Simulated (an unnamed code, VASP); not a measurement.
## Cross-check of Si2Ni between VASP and the unnamed code

Wanted: the spread between two codes on one cell, functional and k mesh. The cell comes out of the VASP series on this material, whose earlier steps may have relaxed, scaled or displaced it; both programs get it as it stands.

Program: the unnamed code. Level of theory: plane waves, with VASP 6.6.1 beside it; relaxation of cell and atoms at LDA and relaxation of cell and atoms at PBEsol with D4. Results are calculated unless marked as measured.

## 1. Set-up

The structure is cubic, space group Fm-3m (No. 225). Conventional cell: a = 5.353 Å, b = 5.353 Å, c = 5.353 Å, α = 90.00°, β = 90.00°, γ = 90.00°. Ni has 8 Si at 2.32 Å nearest. Si has 4 Ni at 2.32 Å nearest. Farther neighbours are not listed. That group holds within 0.01 Å; judged at 0.001 Å it is R-3m (No. 166).

Structure file:

```cif
data_structure
_symmetry_space_group_name_H-M 'Fm-3m'
_symmetry_Int_Tables_number 225
_cell_length_a 5.3531
_cell_length_b 5.3531
_cell_length_c 5.3531
_cell_angle_alpha 90.000
_cell_angle_beta 90.000
_cell_angle_gamma 90.000
_cell_volume 153.40
loop_
_atom_site_label
_atom_site_type_symbol
_atom_site_symmetry_multiplicity
_atom_site_Wyckoff_symbol
_atom_site_fract_x
_atom_site_fract_y
_atom_site_fract_z
_atom_site_occupancy
Ni1 Ni 4 a 0.00000 0.00000 0.00000 1
Si1 Si 8 c 0.25000 0.75000 0.25000 1
```

## 2. VASP: relaxation of cell and atoms, LDA

The relaxed volume is the usual yardstick between codes: its relative difference is about their pressure difference at one cell divided by the bulk modulus.

Lines of VASP's logs that name or quote its potential files are left out.

Contents of INCAR:

```
SYSTEM = Si2Ni
PREC = Accurate
ENCUT = 450
EDIFF = 1E-06
NELM = 100
ISMEAR = 0
SIGMA = 0.05
LREAL = .FALSE.
ALGO = Normal
GGA = CA
NBANDS = 27
ISPIN = 2
MAGMOM = 1 -1 0 0 0 0
LASPH = .TRUE.
LMAXMIX = 4
LORBIT = 11
LWAVE = .FALSE.
LCHARG = .FALSE.
KPAR = 8
IBRION = 2
NSW = 50
ISIF = 3
EDIFFG = -0.006
```

Contents of POSCAR:

```
Si2Ni
1.0
    0.0000000000      2.6781395912      2.6781395912
    2.6781395912      0.0000000000      2.6781395912
    5.3499985447      5.3499985447      0.0062806377
Ni Si
2 4
Direct
    0.0000000000      0.0000000000      0.0000000000
    0.0000000000      0.0000000000      0.5000000000
    0.7499323164      0.7499323164      0.3751015254
    0.7499323164      0.7499323164      0.8751015254
    0.2500676836      0.2500676836      0.1248984746
    0.2500676836      0.2500676836      0.6248984746
```

Contents of KPOINTS:

```
Automatic mesh
0
Gamma
10 10 10
0 0 0
```

The projector-augmented-wave data sets are Ni and Si (LDA family, release 64).

Run with:

```sh
$ mpirun -np 8 vasp_std
```

Numbers of over 12 decimals in the logs are rounded to 6 here.

The program printed:

```text
[banner, memory and clock lines left out]
running    8 mpi-ranks, on    1 nodes
 distrk:  each k-point on    1 cores,    8 groups
 distr:  one band on    1 cores,    1 groups

 POSCAR found type information on POSCAR NiSi
 POSCAR found :  2 types and       6 ions
|                                                                             |
|           W    W    AA    RRRRR   N    N  II  N    N   GGGG   !!!           |
|           W    W   A  A   R    R  NN   N  II  NN   N  G    G  !!!           |
|           W    W  A    A  R    R  N N  N  II  N N  N  G       !!!           |
|           W WW W  AAAAAA  RRRRR   N  N N  II  N  N N  G  GGG   !            |
|           WW  WW  A    A  R   R   N   NN  II  N   NN  G    G                |
|           W    W  A    A  R    R  N    N  II  N    N   GGGG   !!!           |
|                                                                             |
|     For optimal performance we recommend to set                             |
|       NCORE = 2 up to number-of-cores-per-socket                            |
|     NCORE specifies how many cores store one orbital (NPAR=cpu/NCORE).      |
|     This setting can greatly improve the performance of VASP for DFT.       |
|     The default, NCORE=1 might be grossly inefficient on modern             |
|     multi-core architectures or massively parallel machines. Do your        |
|     Unfortunately you need to use the default for GW and RPA                |
|     calculations (for HF NCORE is supported but not extensively tested      |
|     yet).                                                                   |
|                                                                             |

 LDA part: xc-table for (Slater(with rela. corr.)+CA(PZ))
 , standard interpolation
 POSCAR, INCAR and KPOINTS ok, starting setup
 FFT: planning ... GRIDC
 FFT: planning ... GRID_SOFT
 FFT: planning ... GRID
 WAVECAR not read
 entering main loop
       N       E                     dE             d eps       ncg     rms          rms(c)
DAV:   1     0.185557975554E+03    0.18556E+03   -0.13885E+04 12560   0.125E+03
DAV:   2    -0.289848764589E+02   -0.21454E+03   -0.20320E+03 12680   0.282E+02
DAV:   3    -0.432844858000E+02   -0.14300E+02   -0.13840E+02 15411   0.833E+01
DAV:   4    -0.437245546904E+02   -0.44007E+00   -0.43706E+00 15726   0.138E+01
DAV:   5    -0.437384129202E+02   -0.13858E-01   -0.13848E-01 16405   0.254E+00    0.242E+01
DAV:   6    -0.517886937190E+02   -0.80503E+01   -0.92588E+01 14486   0.175E+02    0.337E+01
DAV:   7    -0.400706293689E+02    0.11718E+02   -0.26333E+01 15224   0.109E+02    0.665E+00
DAV:   8    -0.399810252914E+02    0.89604E-01   -0.59786E+00 19425   0.321E+01    0.497E+00
DAV:   9    -0.398022501053E+02    0.17878E+00   -0.93104E-01 16934   0.150E+01    0.965E-01
DAV:  10    -0.398009357011E+02    0.13144E-02   -0.25551E-02 18417   0.205E+00    0.576E-01
DAV:  11    -0.397985873954E+02    0.23483E-02   -0.24665E-03 15625   0.310E-01    0.324E-01
DAV:  12    -0.397982794931E+02    0.30790E-03   -0.56244E-04 17159   0.250E-01    0.100E-01
DAV:  13    -0.397983008765E+02   -0.21383E-04   -0.40680E-05 16115   0.457E-02    0.631E-02
DAV:  14    -0.397982879068E+02    0.12970E-04   -0.16872E-05 18240   0.754E-02    0.290E-02
DAV:  15    -0.397982842614E+02    0.36454E-05   -0.10372E-05 19212   0.457E-02    0.895E-03
DAV:  16    -0.397982840253E+02    0.23608E-06   -0.10346E-06  7974   0.161E-02
   1 F= -.39798284E+02 E0= -.39796786E+02  d E =-.397983E+02  mag=     0.0000
 curvature:   0.00 expect dE= 0.000E+00 dE for cont linesearch  0.000E+00
 trial: gam= 0.00000 g(F)=  0.520E-05 g(S)=  0.728E-07 ort = 0.000E+00 (trialstep = 0.100E+01)
 search vector abs. value=  0.527E-05
 reached required accuracy - stopping structural energy minimisation
```

Hardware: 8 MPI ranks of AMD EPYC 9R45 (Zen 5), shared host.

From OUTCAR (step 2):

```text
ion  position               nearest neighbor table
   1  0.000  0.000  0.000-   3 2.32   6 2.32   4 2.32   4 2.32   5 2.32   5 2.32   5 2.32   4 2.32

  LATTYP: Found a trigonal (rhomboedric) cell.
 ALAT       =     6.5498202237
 COS(alpha) =     0.8328110155

 Subroutine GETGRP returns: Found 12 space group operations
 (whereof 12 operations were pure point group operations)

The static configuration has the point symmetry D_3d.

 Found    116 irreducible k-points:

   k-points           NKPTS =    116   k-points in BZ     NKDIM =    116   number of bands    NBANDS=     27

   dimension x,y,z NGX =    28 NGY =   28 NGZ =   54
   dimension x,y,z NGXF=    56 NGYF=   56 NGZF=  108

   ENCUT  =  450.0 eV  33.07 Ry    5.75 a.u.   6.55  6.55 13.09*2*pi/ulx,y,z

   NELECT =      36.0000    total number of electrons

 k-points in reciprocal lattice and weights: Automatic mesh
   0.00000000  0.00000000  0.00000000       0.001
   0.10000000  0.00000000 -0.00000000       0.006
   0.20000000  0.00000000 -0.00000000       0.006
   0.30000000  0.00000000 -0.00000000       0.006
   0.40000000  0.00000000 -0.00000000       0.006
   0.50000000  0.00000000  0.00000000       0.003
   0.10000000  0.10000000 -0.00000000       0.006
   0.20000000  0.10000000 -0.00000000       0.012
   0.30000000  0.10000000  0.00000000       0.012
[...]
0.00000000  0.00000000  0.50000000       0.001
   0.50000000  0.00000000  0.50000000       0.003

 average (electrostatic) potential at core
       1 -81.8871       2 -81.8871       3 -81.0510       4 -81.0510       5 -81.0510
       6 -81.0510

 E-fermi :  10.8214

 spin component 1
 k-point     1 :       0.0000    0.0000    0.0000
  band No.  band energies     occupation
    ...
     12       7.2825      1.00000
     13       7.2825      1.00000
     14       9.2943      1.00000
     15       9.2943      1.00000
     16      10.6513      1.00000
     17      12.5386      0.00000
     18      12.5386      0.00000
     19      12.5532      0.00000
     20      12.5568      0.00000
     21      12.6192      0.00000
    ...

 k-point     2 :       0.1000    0.0000   -0.0000
  band No.  band energies     occupation
    ...
     12       7.1787      1.00000
     13       7.2744      1.00000
     14       8.8573      1.00000
     15       9.0059      1.00000
     16      10.2490      1.00000
     17      11.4897      0.00000
     18      11.7318      0.00000
     19      11.8512      0.00000
     20      11.8694      0.00000
     21      13.0971      0.00000
    ...

 k-point     3 :       0.2000    0.0000   -0.0000
  band No.  band energies     occupation
    ...
     12       7.0875      1.00000
     13       7.2492      1.00000
     14       8.3466      1.00000
     15       8.4376      1.00000
     16       8.8270      1.00000
     17      11.0310      0.00000
     18      11.0473      0.00000
     19      11.2477      0.00000
     20      11.7439      0.00000
     21      13.5929      0.00000
    ...

 k-point     4 :       0.3000    0.0000   -0.0000
  band No.  band energies     occupation
    ...
     14       7.7037      1.00000
     15       7.9146      1.00000
     16       8.0073      1.00000
     17      10.2420      1.00000
     18      10.2574      1.00000
     19      10.9049      0.00910
     20      12.1993      0.00000
     21      13.0501      0.00000
     22      13.0544      0.00000
     23      13.7273      0.00000
    ...

 k-point     5 :       0.4000    0.0000   -0.0000
  band No.  band energies     occupation
    ...
     15       7.5720      1.00000
     16       7.6019      1.00000
     17       9.5834      1.00000
     18       9.5987      1.00000
     19      10.5686      1.00000
     20      12.4929      0.00000
     21      12.4930      0.00000
     22      12.7319      0.00000
     23      12.7356      0.00000
     24      13.6443      0.00000
    ...

 k-point     6 :       0.5000    0.0000    0.0000
  band No.  band energies     occupation
    ...
     15       7.2820      1.00000
     16       7.5200      1.00000
     17       9.2987      1.00000
     18       9.3144      1.00000
     19      10.3805      1.00000
     20      12.1247      0.00000
     21      12.5784      0.00000
     22      12.6325      0.00000
     23      12.6361      0.00000
     24      13.5263      0.00000
    ...

  Total        0.0001428      0.0001428      0.0001428     -0.0012240      0.0012240      0.0012240
  in kB        0.0029831      0.0029831      0.0029831     -0.0255682      0.0255682      0.0255682
  external PRESSURE =       0.0029831 kB  Pullay stress =       0.0000000 kB

  energy-cutoff  :      450.00
  volume of cell :       76.70
      direct lattice vectors                 reciprocal lattice vectors
     0.000000000  2.678139591  2.678139591    -0.186806417  0.186587115  0.186806417
     2.678139591  0.000000000  2.678139591     0.186587115 -0.186806417  0.186806417
     5.349998545  5.349998545  0.006280638     0.093512859  0.093512859 -0.093512859

 POSITION                                       TOTAL-FORCE (eV/Angst)
 -----------------------------------------------------------------------------------
      0.00000      0.00000      0.00000         0.000000      0.000000      0.000000
      2.67500      2.67500      0.00314         0.000000      0.000000     -0.000000
      4.01522      4.01522      4.01920         0.002997      0.002997     -0.002997
      6.69022      6.69022      4.02234         0.002997      0.002997     -0.002997
      1.33792      1.33792      1.34022        -0.002997     -0.002997      0.002997
      4.01292      4.01292      1.34336        -0.002997     -0.002997      0.002997
 -----------------------------------------------------------------------------------
    total drift:                                0.000000      0.000000      0.000000

  FREE ENERGIE OF THE ION-ELECTRON SYSTEM (eV)
  ---------------------------------------------------
  free  energy   TOTEN  =       -39.7982840253 eV

  energy  without entropy=      -39.7952886526  energy(sigma->0) =      -39.79678634

 reached required accuracy - stopping structural energy minimisation

 total charge
# of ion       s       p       d       tot
------------------------------------------
    1        0.580   0.843   8.489   9.911
    2        0.580   0.843   8.489   9.911
    3        0.746   0.870   0.000   1.615
    4        0.746   0.870   0.000   1.615
    5        0.746   0.870   0.000   1.615
    6        0.746   0.870   0.000   1.615
--------------------------------------------------
tot          4.142   5.164  16.978  26.284

 magnetization (x)
# of ion       s       p       d       tot
------------------------------------------
    1       -0.000  -0.000   0.000  -0.000
    2        0.000   0.000  -0.000   0.000
    3        0.000   0.000   0.000   0.000
    4       -0.000  -0.000   0.000  -0.000
    5       -0.000  -0.000   0.000  -0.000
    6        0.000   0.000   0.000   0.000
--------------------------------------------------
tot          0.000   0.000   0.000   0.000

[... 1 further part left out ...]
```

CONTCAR:

```
Si2Ni
   1.00000000000000
     0.0000000000000000    2.6781395911999999    2.6781395911999999
     2.6781395911999999    0.0000000000000000    2.6781395911999999
     5.3499985447000000    5.3499985447000000    0.0062806377000000
  Ni              Si
     2     4
Direct
     0.0000000000000000    0.0000000000000000    0.0000000000000000
     0.0000000000000000    0.0000000000000000    0.5000000000000000
     0.7499323163999989    0.7499323163999989    0.3751015253999981
     0.7499323163999989    0.7499323163999989    0.8751015253999981
     0.2500676836000011    0.2500676836000011    0.1248984746000019
     0.2500676836000011    0.2500676836000011    0.6248984746000019
```

The moments of the start collapse, so the state is non-magnetic; other starts or orders were not tried. The run keeps the 12 symmetry operations of its start, so it cannot find a distortion of lower symmetry.

(Part 1 of 2 ends here.)

[Lines on the potential files, build, host, timing and source positions are cut from VASP's logs without a mark.]

[Logs are printed without paths, hosts, clocks, repeated set-up lines and the standing remarks that a program may print on its own settings, such as how far it seeks lower states.]

[Hosts, paths, dates, database ids (printed as entryN), source tags and the programs' standing remarks are cut or masked in the printed files.]
